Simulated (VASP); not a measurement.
# NbRu (R-3m) in VASP: notebook, part 2 of 3

VASP 6.6.1. Earlier steps stand in the parts before.

## (3) Single point, r2SCAN

POSCAR reads:

```
NbRu
1.0
    3.2275016958      0.3880573886      0.3880573886
    0.3880573886      3.2275016958      0.3880573886
    0.3880573886      0.3880573886      3.2275016958
Nb Ru
1 1
Direct
    0.0000000000      0.0000000000      0.0000000000
    0.5000000000      0.5000000000      0.5000000000
```

INCAR.step1 reads:

```
PREC = Accurate ; ENCUT = 520
ISMEAR = 0 ; SIGMA = 0.15
LREAL = False ; LASPH = True
NELM = 60 ; NBANDS = 20
GGA = PE ; ALGO = Normal
EDIFF = 1E-4 ; LWAVE = True
LCHARG = False
```

INCAR.step2 reads:

```
PREC = Accurate ; ENCUT = 520
EDIFF = 1E-6 ; ISMEAR = 0
SIGMA = 0.15 ; LREAL = False
LASPH = True ; NELM = 60
ALGO = Normal ; ISIF = 2
LWAVE = False ; LCHARG = False
METAGGA = R2SCAN ; LMIXTAU = True
NBANDS = 20 ; ISTART = 1
```

KPOINTS reads:

```
regular mesh
0
Gamma
  16 16 16
```

Potentials or basis: VASP PAW PBE potentials, release 64 (Nb_sv, Ru_pv).

The run is started by

```
> cat potpaw_PBE.64/Nb_sv/POTCAR potpaw_PBE.64/Ru_pv/POTCAR > POTCAR
> cp INCAR.step1 INCAR
> mpirun -np 1 vasp_std > vasp.out
> cp INCAR.step2 INCAR
> mpirun -np 1 vasp_std > vasp.out
```

OUTCAR:

```text
PREC = Accurate
   ENCUT = 520
   EDIFF = 1E-6
   ISMEAR = 0
   LREAL = False
   LASPH = True
   NELM = 60
   ISIF = 2
   METAGGA = R2SCAN
   ISTART = 1

 ion  position               nearest neighbor table
   1  0.000  0.000  0.000-   2 2.59   2 2.59   2 2.59   2 2.59   2 2.59   2 2.59
   2  0.500  0.500  0.500-   1 2.59   1 2.59   1 2.59   1 2.59   1 2.59   1 2.59

  LATTYP: Found a trigonal (rhomboedric) cell.
 ALAT       =     3.2738271595
 COS(alpha) =     0.2477620922

  Lattice vectors:

 A1 = (   3.2275016958,   0.3880573886,   0.3880573886)
 A2 = (   0.3880573886,   3.2275016958,   0.3880573886)
 A3 = (   0.3880573886,   0.3880573886,   3.2275016958)

Analysis of symmetry for initial positions (statically):
=====================================================================
 Subroutine PRICEL returns:
 Original cell was already a primitive cell.

 Routine SETGRP: Setting up the symmetry group for a
 trigonal (rhombohedral) supercell.

 Subroutine GETGRP returns: Found 12 space group operations
 (whereof 12 operations were pure point group operations)
 out of a pool of 12 trial point group operations.

The static configuration has the point symmetry D_3d.

Analysis of symmetry for dynamics (positions and initial velocities):
=====================================================================
 Subroutine PRICEL returns:
 Original cell was already a primitive cell.

 Routine SETGRP: Setting up the symmetry group for a
 trigonal (rhombohedral) supercell.

 Subroutine GETGRP returns: Found 12 space group operations
 (whereof 12 operations were pure point group operations)
 out of a pool of 12 trial point group operations.

The dynamic configuration has the point symmetry D_3d.

 Subroutine INISYM returns: Found 12 space group operations
 (whereof 12 operations are pure point group operations),
 and found     1 'primitive' translations

----------------------------------------------------------------------------------------

                                     Primitive cell

  volume of cell :      32.2789

  direct lattice vectors                    reciprocal lattice vectors
     3.227501696  0.388057389  0.388057389     0.318045782 -0.034135804 -0.034135804
     0.388057389  3.227501696  0.388057389    -0.034135804  0.318045782 -0.034135804
     0.388057389  0.388057389  3.227501696    -0.034135804 -0.034135804  0.318045782

  length of vectors
     3.273827159  3.273827159  3.273827159     0.321688710  0.321688710  0.321688710

  position of ions in fractional coordinates (direct lattice)
     0.000000000  0.000000000  0.000000000
     0.500000000  0.500000000  0.500000000

  ion indices of the primitive-cell ions
   primitive index   ion index
                 1           1
                 2           2

----------------------------------------------------------------------------------------

 KPOINTS: regular mesh

Automatic generation of k-mesh.
 Grid dimensions read from file:
 generate k-points for:   16   16   16

 Generating k-lattice:

  Cartesian coordinates                     Fractional coordinates (reciprocal lattice)
     0.019877861 -0.002133488 -0.002133488     0.062500000 -0.000000000 -0.000000000
    -0.002133488  0.019877861 -0.002133488    -0.000000000  0.062500000 -0.000000000
    -0.002133488 -0.002133488  0.019877861    -0.000000000 -0.000000000  0.062500000

  Length of vectors
     0.020105544  0.020105544  0.020105544

  Shift w.r.t. Gamma in fractional coordinates (k-lattice)
     0.000000000  0.000000000  0.000000000

 Subroutine IBZKPT returns following result:
 ===========================================

 Found    417 irreducible k-points:

 Following reciprocal coordinates:
            Coordinates               Weight
  0.000000  0.000000  0.000000      1.000000
  0.062500  0.000000  0.000000      6.000000
  0.125000  0.000000  0.000000      6.000000
  0.187500  0.000000  0.000000      6.000000
  0.250000  0.000000  0.000000      6.000000
  0.312500  0.000000  0.000000      6.000000
[... 16 lines left out ...]
 -0.125000  0.062500 -0.000000     12.000000
 -0.062500  0.062500  0.000000      6.000000
 [... further k-points ...]
   k-points           NKPTS =    417   k-points in BZ     NKDIM =    417   number of bands    NBANDS=     20
   number of dos      NEDOS =    301   number of ions     NIONS =      2
   total plane-waves  NPLWV =  13824
   dimension x,y,z NGX =    24 NGY =   24 NGZ =   24
   dimension x,y,z NGXF=    48 NGYF=   48 NGZF=   48
   ions per type =               1   1
   NGX,Y,Z   is equivalent  to a cutoff of  12.19, 12.19, 12.19 a.u.
   NGXF,Y,Z  is equivalent  to a cutoff of  24.37, 24.37, 24.37 a.u.
 SYSTEM =  unknown system
   PREC   = accura    normal or accurate (medium, high low for compatibility)
   ISTART =      1    job   : 0-new  1-cont  2-samecut
   ICHARG =      0    charge: 1-file 2-atom 10-const
   ISPIN  =      1    spin polarized calculation?
   LNONCOLLINEAR =      F non collinear calculations
   LSORBIT =      F    spin-orbit coupling
   LASPH  =      T    aspherical Exc in radial PAW
   ENCUT  =  520.0 eV  38.22 Ry    6.18 a.u.   6.09  6.09  6.09*2*pi/ulx,y,z
   NELM   =     60;   NELMIN=  2; NELMDL=  0     # of ELM steps
   EDIFF  = 0.1E-05   stopping-criterion for ELM
   LREAL  =      F    real-space projection
   EDIFFG = 0.1E-04   stopping-criterion for IOM
   NSW    =      0    number of steps for IOM
   IBRION =     -1    ionic relax: 0-MD 1-quasi-New 2-CG
   NFREE  =      0    steps in history (QN), initial steepest desc. (CG)
   ISIF   =      2    stress and relaxation
   ISYM   =      2    0-nonsym 1-usesym 2-fastsym
   POTIM  = 0.5000    time-step for ionic-motion
   TEBEG  =    0.0;   TEEND  =   0.0 temperature during run
   PSTRESS=    0.0 pullay stress
   NELECT =      27.0000    total number of electrons
   NUPDOWN=      -1.0000    fix difference up-down
   EMIN   =  10.00;   EMAX   =-10.00  energy-range for DOS
   EFERMI =   0.00;   METHOD = LEGACY
   ISMEAR =     0;   SIGMA  =   0.15  broadening in eV -4-tet -1-fermi 0-gaus
   EFERMI_NEDOS =   21; number of points for ismear=-14 and -15
   IALGO  =     38    algorithm
   IMIX   =      4    mixing-type and parameters
     AMIX     =   0.40;   BMIX     =  1.00
     AMIX_MAG =   1.60;   BMIX_MAG =  1.00
  volume/ion in A,a.u.               =      16.14       108.91
  Fermi-wavevector in a.u.,A,eV,Ry     =   1.542492  2.914888 32.372107  2.379283
  Thomas-Fermi vector in A             =   2.648289
   LORBIT       =      0    0 simple, 1 ext, 2 COOP (PROOUT), +10 PAW based schemes
   METAGGA = R2SCAN    functional components
   LHFCALC =     F    Hartree Fock is set to
   AEXX    =    0.0000 exact exchange contribution
   IVDW    =     0    specifies the selected vdW correction
   LEPSILON=     F    determine dielectric tensor
   LRPA    =     F    only Hartree local field effects (RPA)
 non-spin polarized calculation
 Gauss-broadening in eV      SIGMA  =   0.15
  energy-cutoff  :      520.00
  volume of cell :       32.28
 maximum number of plane-waves:       902
   NGX = 13   NGY = 13   NGZ = 13

 number of electron      26.9999999 magnetization

 Free energy of the ion-electron system (eV)
  ---------------------------------------------------
  ext. energy  EPLUGINS =         0.00000000
  ---------------------------------------------------
  free energy    TOTEN  =       -50.00009172 eV

  energy without entropy =      -49.97845996  energy(sigma->0) =      -49.98927584

 E-fermi :  12.1702     XC(G=0): -14.1613

 val. band max:       12.1688180723   @ k =  -0.1875   0.5000   0.0625
 cond. band min:      12.1705292412   @ k =  -0.3750   0.5000   0.2500
 fundamental gap:      0.0017111689
 Fermi energy:        12.1701718104

 k-point     1 :       0.0000    0.0000    0.0000
  band No.  band energies     occupation
      1     -45.1893      2.00000
      2     -32.1144      2.00000
      3     -32.1144      2.00000
      4     -31.9369      2.00000
      5     -20.4222      2.00000
      6     -20.4222      2.00000
[... 12 lines left out ...]
     19      19.9150      0.00000
     20      22.7871      0.00000
[... 507 lines left out ...]
 k-point    24 :      -0.0625    0.0625    0.0000
  band No.  band energies     occupation
      1     -45.1885      2.00000
      2     -32.1146      2.00000
      3     -32.1115      2.00000
      4     -31.9397      2.00000
      5     -20.4456      2.00000
      6     -20.4275      2.00000
[... 12 lines left out ...]
     19      20.2325      0.00000
     20      21.4977      0.00000

 [... further k-points ...]

------------------------ aborting loop because EDIFF is reached ----------------------------------------

  FORCE on cell =-STRESS in cart. coord.  units (eV):
  Direction    XX          YY          ZZ          XY          YZ          ZX
  --------------------------------------------------------------------------------------
  -------------------------------------------------------------------------------------
  Total        1.4294139      1.4294139      1.4294139     -1.6554743     -1.6554743     -1.6554743
  in kB       70.9495088     70.9495088     70.9495088    -82.1701056    -82.1701056    -82.1701056
  external PRESSURE =      70.9495088 kB  Pullay stress =       0.0000000 kB

 VOLUME and BASIS-vectors are now :
 -----------------------------------------------------------------------------
  energy-cutoff  :      520.00
  volume of cell :       32.28
      direct lattice vectors                 reciprocal lattice vectors
     3.227501696  0.388057389  0.388057389     0.318045782 -0.034135804 -0.034135804
     0.388057389  3.227501696  0.388057389    -0.034135804  0.318045782 -0.034135804
     0.388057389  0.388057389  3.227501696    -0.034135804 -0.034135804  0.318045782

 POSITION                                       TOTAL-FORCE (eV/Angst)
 -----------------------------------------------------------------------------------
      0.00000      0.00000      0.00000         0.000000      0.000000     -0.000000
      2.00181      2.00181      2.00181        -0.000000     -0.000000      0.000000
 -----------------------------------------------------------------------------------
    total drift:                               -0.000000      0.000000     -0.000000

  FREE ENERGIE OF THE ION-ELECTRON SYSTEM (eV)
  ---------------------------------------------------
  free  energy   TOTEN  =       -50.0000917243 eV

  energy  without entropy=      -49.9784599584  energy(sigma->0) =      -49.98927584
```

Wall time 12 min (1 thread of Oxide Virtual Turin-like, shared host); peak memory 0.33 GiB.

What came out:

- Free energy: -50.0001 eV
- Pressure: 7.1 GPa

Stress tensor (GPa, compression positive):
```
 7.09 -8.22 -8.22
-8.22  7.09 -8.22
-8.22 -8.22  7.09
```

Levels at points of the mesh, in eV from the Fermi level:
```csv
k point,band 11,band 12,band 13,band 14,band 15,band 16
"(0.00, 0.00, 0.00)",-4.38,-4.38,-1.70,2.18,2.44,2.44
"(0.50, 0.00, 0.00)",-2.10,-2.05,-1.89,-1.52,0.20,0.50
"(0.50, 0.50, 0.00)",-3.91,-0.53,-0.06,0.22,2.63,2.71
"(0.50, 0.50, 0.50)",-2.91,-1.99,-1.99,-0.57,-0.57,2.67
```

Caveat: the PAW data sets were made with another functional, which shifts forces and pressure a little.

[end of part 2 of 3]
